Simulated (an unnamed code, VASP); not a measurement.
# Cross-check of CuF2 between VASP and the unnamed code

Wanted: the spread between two codes on one cell, functional and k mesh.

Method: plane waves, with VASP 6.6.1 beside it; single point at PBEsol, single point at PBE and single point at PBEsol, DFT+U, spin-orbit coupling, in the unnamed code.

### Step 1. Starting point

The structure is monoclinic, space group P2_1/c (No. 14). Conventional cell: a = 3.320 Å, b = 4.540 Å, c = 5.343 Å, α = 90.00°, β = 121.44°, γ = 90.00°. Nearest to Cu lie 6 F at 1.91 to 2.31 Å. Nearest to F lie 3 Cu at 1.91 to 2.31 Å. Farther neighbours and most contacts between anions are not listed.

### Step 2. VASP: single point, PBEsol

With cell and atoms fixed, the geometry can't cause a difference; cores, projectors, grids and the points listed under the comparison can.

Lines of VASP's logs that name or quote its potential files are left out.

The input, INCAR:

```
SYSTEM = CuF2
PREC = Accurate
ENCUT = 480
EDIFF = 1E-07
NELM = 200
ISMEAR = 0
SIGMA = 0.03
LREAL = .FALSE.
ALGO = Normal
GGA = PS
NBANDS = 34
ISPIN = 2
MAGMOM = 0.72 -0.72 0 0 0 0
LASPH = .TRUE.
LMAXMIX = 4
LORBIT = 11
LWAVE = .FALSE.
LCHARG = .FALSE.
KPAR = 8
```

The input, POSCAR:

```
CuF2
1.0
    3.3200000000      0.0000000000      0.0000000000
    0.0000000000      4.5400000000      0.0000000000
   -2.7868682953      0.0000000000      4.5589330534
Cu F
2 4
Direct
    0.0000000000      0.5000000000      0.5000000000
    0.0000000000      0.0000000000      0.0000000000
    0.2560000000      0.2000000000      0.8000000000
    0.7440000000      0.7000000000      0.7000000000
    0.7440000000      0.8000000000      0.2000000000
    0.2560000000      0.3000000000      0.3000000000
```

The input, KPOINTS:

```
Automatic mesh
0
Gamma
8 6 6
0 0 0
```

The projector-augmented-wave data sets are Cu and F (PBE family, release 64).

On the command line:

```console
mpirun -np 8 vasp_std
```

Numbers of over 12 decimals in the logs are rounded to 6 here.

The program printed:

```text
[banner, memory and clock lines left out]
running    8 mpi-ranks, on    1 nodes
 distrk:  each k-point on    1 cores,    8 groups
 distr:  one band on    1 cores,    1 groups

 POSCAR found type information on POSCAR CuF
 POSCAR found :  2 types and       6 ions
|                                                                             |
|           W    W    AA    RRRRR   N    N  II  N    N   GGGG   !!!           |
|           W    W   A  A   R    R  NN   N  II  NN   N  G    G  !!!           |
|           W    W  A    A  R    R  N N  N  II  N N  N  G       !!!           |
|           W WW W  AAAAAA  RRRRR   N  N N  II  N  N N  G  GGG   !            |
|           WW  WW  A    A  R   R   N   NN  II  N   NN  G    G                |
|           W    W  A    A  R    R  N    N  II  N    N   GGGG   !!!           |
|                                                                             |
|     For optimal performance we recommend to set                             |
|       NCORE = 2 up to number-of-cores-per-socket                            |
|     NCORE specifies how many cores store one orbital (NPAR=cpu/NCORE).      |
|     This setting can greatly improve the performance of VASP for DFT.       |
|     The default, NCORE=1 might be grossly inefficient on modern             |
|     multi-core architectures or massively parallel machines. Do your        |
|     Unfortunately you need to use the default for GW and RPA                |
|     calculations (for HF NCORE is supported but not extensively tested      |
|     yet).                                                                   |
|                                                                             |

|                                                                             |
|               ----> ADVICE to this user running VASP <----                  |
|                                                                             |
|     You enforced a specific xc type in the INCAR file but a different       |
|     [... a line on the potential file left out ...]
|     I HOPE YOU KNOW WHAT YOU ARE DOING!                                     |
|                                                                             |

 LDA part: xc-table for (Slater+PW92), standard interpolation
 POSCAR, INCAR and KPOINTS ok, starting setup
 FFT: planning ... GRIDC
 FFT: planning ... GRID_SOFT
 FFT: planning ... GRID
 WAVECAR not read
 entering main loop
       N       E                     dE             d eps       ncg     rms          rms(c)
DAV:   1     0.603373976200E+03    0.60337E+03   -0.23523E+04 14648   0.196E+03
DAV:   2     0.542633130641E+02   -0.54911E+03   -0.50386E+03 15002   0.475E+02
DAV:   3    -0.272414017543E+02   -0.81505E+02   -0.78287E+02 16282   0.202E+02
DAV:   4    -0.306821803456E+02   -0.34408E+01   -0.34139E+01 19348   0.452E+01
DAV:   5    -0.307396603467E+02   -0.57480E-01   -0.57396E-01 17684   0.548E+00    0.154E+01
DAV:   6    -0.258463500060E+02    0.48933E+01   -0.32175E+01 19170   0.100E+02    0.766E+00
DAV:   7    -0.253388418416E+02    0.50751E+00   -0.45476E+00 19646   0.740E+01    0.310E+00
DAV:   8    -0.253369671926E+02    0.18746E-02   -0.75638E-01 21240   0.771E+00    0.157E+00
DAV:   9    -0.252914844513E+02    0.45483E-01   -0.62847E-02 22882   0.809E+00    0.817E-01
DAV:  10    -0.252960175428E+02   -0.45331E-02   -0.20735E-02 21632   0.198E+00    0.340E-01
DAV:  11    -0.252955390514E+02    0.47849E-03   -0.15208E-03 21534   0.164E+00    0.851E-02
DAV:  12    -0.252956312671E+02   -0.92216E-04   -0.76942E-04 21584   0.280E-01    0.503E-02
DAV:  13    -0.252956515766E+02   -0.20309E-04   -0.16840E-04 20820   0.204E-01    0.268E-02
DAV:  14    -0.252956542480E+02   -0.26714E-05   -0.49232E-05 22040   0.872E-02    0.191E-02
DAV:  15    -0.252956611967E+02   -0.69487E-05   -0.17019E-05 21522   0.632E-02    0.106E-02
DAV:  16    -0.252956606867E+02    0.50998E-06   -0.32980E-06 22298   0.330E-02    0.511E-03
DAV:  17    -0.252956606889E+02   -0.21209E-08   -0.56192E-07 13976   0.159E-02
   1 F= -.25295661E+02 E0= -.25295658E+02  d E =-.546061E-05  mag=     0.0000
```

Parts of OUTCAR (step 2):

```text
ion  position               nearest neighbor table
   1  0.000  0.500  0.500-   4 1.91   6 1.91   5 1.93   3 1.93   4 2.31   6 2.31
   2  0.000  0.000  0.000-   3 1.91   5 1.91   4 1.93   6 1.93   5 2.31   3 2.31
   3  0.256  0.200  0.800-   2 1.91   1 1.93   2 2.31
   4  0.744  0.700  0.700-   1 1.91   2 1.93   1 2.31
   5  0.744  0.800  0.200-   2 1.91   1 1.93   2 2.31
   6  0.256  0.300  0.300-   1 1.91   2 1.93   1 2.31

  LATTYP: Found a simple monoclinic cell.
 ALAT       =     3.3200000000
 B/A-ratio  =     1.3674698795
 C/A-ratio  =     1.3825301205
 COS(beta)  =    -0.1161506982

 Subroutine GETGRP returns: Found  4 space group operations
 (whereof  2 operations were pure point group operations)

The static configuration has the point symmetry S_2 .
 The point group associated with its full space group is C_2h.

 Found    104 irreducible k-points:

   k-points           NKPTS =    104   k-points in BZ     NKDIM =    104   number of bands    NBANDS=     34

   dimension x,y,z NGX =    24 NGY =   32 NGZ =   40
   dimension x,y,z NGXF=    48 NGYF=   64 NGZF=   80

   ENCUT  =  480.0 eV  35.28 Ry    5.94 a.u.   5.93  8.11  9.55*2*pi/ulx,y,z

   NELECT =      50.0000    total number of electrons

 k-points in reciprocal lattice and weights: Automatic mesh
   0.00000000  0.00000000  0.00000000       0.003
   0.12500000  0.00000000  0.00000000       0.007
   0.25000000  0.00000000  0.00000000       0.007
   0.37500000  0.00000000 -0.00000000       0.007
   0.50000000  0.00000000  0.00000000       0.003
   0.00000000  0.16666667  0.00000000       0.007
   0.12500000  0.16666667  0.00000000       0.014
   0.25000000  0.16666667  0.00000000       0.014
   0.37500000  0.16666667 -0.00000000       0.014
[...]
0.37500000  0.50000000  0.50000000       0.007
   0.50000000  0.50000000  0.50000000       0.003

 average (electrostatic) potential at core
       1 -68.9563       2 -68.9563       3 -77.3714       4 -77.3714       5 -77.3714
       6 -77.3714

 E-fermi :   1.5483

 spin component 1
 k-point     1 :       0.0000    0.0000    0.0000
  band No.  band energies     occupation
    ...
     21       0.0127      1.00000
     22       0.3327      1.00000
     23       0.5926      1.00000
     24       1.1621      1.00000
     25       1.4955      0.99360
     26       2.3472      0.00000
     27       4.7364      0.00000
     28      10.0927      0.00000
     29      10.2184      0.00000
     30      11.0981      0.00000
    ...

 k-point     2 :       0.1250    0.0000    0.0000
  band No.  band energies     occupation
    ...
     21       0.1175      1.00000
     22       0.4657      1.00000
     23       0.5510      1.00000
     24       1.0193      1.00000
     25       1.3429      1.00000
     26       2.3301      0.00000
     27       5.2569      0.00000
     28      10.3239      0.00000
     29      10.5095      0.00000
     30      11.4045      0.00000
    ...

 k-point     3 :       0.2500    0.0000    0.0000
  band No.  band energies     occupation
    ...
     21       0.2650      1.00000
     22       0.4536      1.00000
     23       0.6536      1.00000
     24       0.7443      1.00000
     25       1.0491      1.00000
     26       2.3164      0.00000
     27       6.5695      0.00000
     28      10.4751      0.00000
     29      11.3461      0.00000
     30      12.0423      0.00000
    ...

 k-point     4 :       0.3750    0.0000   -0.0000
  band No.  band energies     occupation
    ...
     21       0.2478      1.00000
     22       0.3627      1.00000
     23       0.4512      1.00000
     24       0.5705      1.00000
     25       1.2315      1.00000
     26       2.3371      0.00000
     27       8.1988      0.00000
     28      10.6048      0.00000
     29      11.2633      0.00000
     30      11.6834      0.00000
    ...

 k-point     5 :       0.5000    0.0000    0.0000
  band No.  band energies     occupation
    ...
     21       0.1634      1.00000
     22       0.3248      1.00000
     23       0.4122      1.00000
     24       0.5299      1.00000
     25       1.3737      1.00000
     26       2.3567      0.00000
     27       9.4595      0.00000
     28      10.3717      0.00000
     29      10.7692      0.00000
     30      11.1295      0.00000
    ...

 k-point     6 :       0.0000    0.1667    0.0000
  band No.  band energies     occupation
    ...
     21       0.0272      1.00000
     22       0.3508      1.00000
     23       0.5552      1.00000
     24       1.1229      1.00000
     25       1.4549      0.99999
     26       2.2864      0.00000
     27       5.1199      0.00000
     28       9.6125      0.00000
     29      10.3729      0.00000
     30      11.2226      0.00000
    ...

  Total       -0.3044028     -0.6899805     -0.7684343      0.0000000      0.0000000      0.0975952
  in kB       -7.0974454    -16.0875621    -17.9167880      0.0000000      0.0000000      2.2755264
  external PRESSURE =     -13.7005985 kB  Pullay stress =       0.0000000 kB

  energy-cutoff  :      480.00
  volume of cell :       68.72
      direct lattice vectors                 reciprocal lattice vectors
     3.320000000  0.000000000  0.000000000     0.301204819  0.000000000  0.184126012
     0.000000000  4.540000000  0.000000000     0.000000000  0.220264317  0.000000000
    -2.786868295  0.000000000  4.558933053     0.000000000  0.000000000  0.219349569

 POSITION                                       TOTAL-FORCE (eV/Angst)
 -----------------------------------------------------------------------------------
     -1.39343      2.27000      2.27947         0.000000      0.000000      0.000000
      0.00000      0.00000      0.00000        -0.000000      0.000000      0.000000
     -1.37957      0.90800      3.64715        -0.003529      0.158138     -0.160142
      0.51927      3.17800      3.19125         0.003529      0.158138      0.160142
      1.91271      3.63200      0.91179         0.003529     -0.158138      0.160142
      0.01386      1.36200      1.36768        -0.003529     -0.158138     -0.160142
 -----------------------------------------------------------------------------------
    total drift:                                0.000000      0.000000     -0.000000

  FREE ENERGIE OF THE ION-ELECTRON SYSTEM (eV)
  ---------------------------------------------------
  free  energy   TOTEN  =       -25.2956606889 eV

  energy  without entropy=      -25.2956552282  energy(sigma->0) =      -25.29565796

 total charge
# of ion       s       p       d       tot
------------------------------------------
    1        0.301   0.335   9.083   9.719
    2        0.301   0.335   9.083   9.719
    3        1.741   4.327   0.000   6.069
    4        1.741   4.327   0.000   6.069
    5        1.741   4.327   0.000   6.069
    6        1.741   4.327   0.000   6.069
--------------------------------------------------
tot          7.567  17.980  18.166  43.714

 magnetization (x)
# of ion       s       p       d       tot
------------------------------------------
    1       -0.004  -0.004   0.591   0.583
    2        0.004   0.004  -0.591  -0.583
    3        0.000   0.000   0.000   0.000
    4       -0.000  -0.000   0.000  -0.000
    5        0.000   0.000   0.000   0.000
    6       -0.000  -0.000   0.000  -0.000
--------------------------------------------------
tot          0.000   0.000   0.000   0.000

[... 1 further part left out ...]
```

The run ends at a pressure of -1.37 GPa, with forces up to 0.23 eV/Å.

(Continued in part 2 of 3.)

[Lines on the potential files, build, host, timing and source positions are cut from VASP's logs without a mark.]

[Logs are printed without paths, hosts, clocks, repeated set-up lines and the standing remarks that a program may print on its own settings, such as how far it seeks lower states.]

[Hosts, paths, dates, database ids (printed as entryN), source tags and the programs' standing remarks are cut or masked in the printed files.]
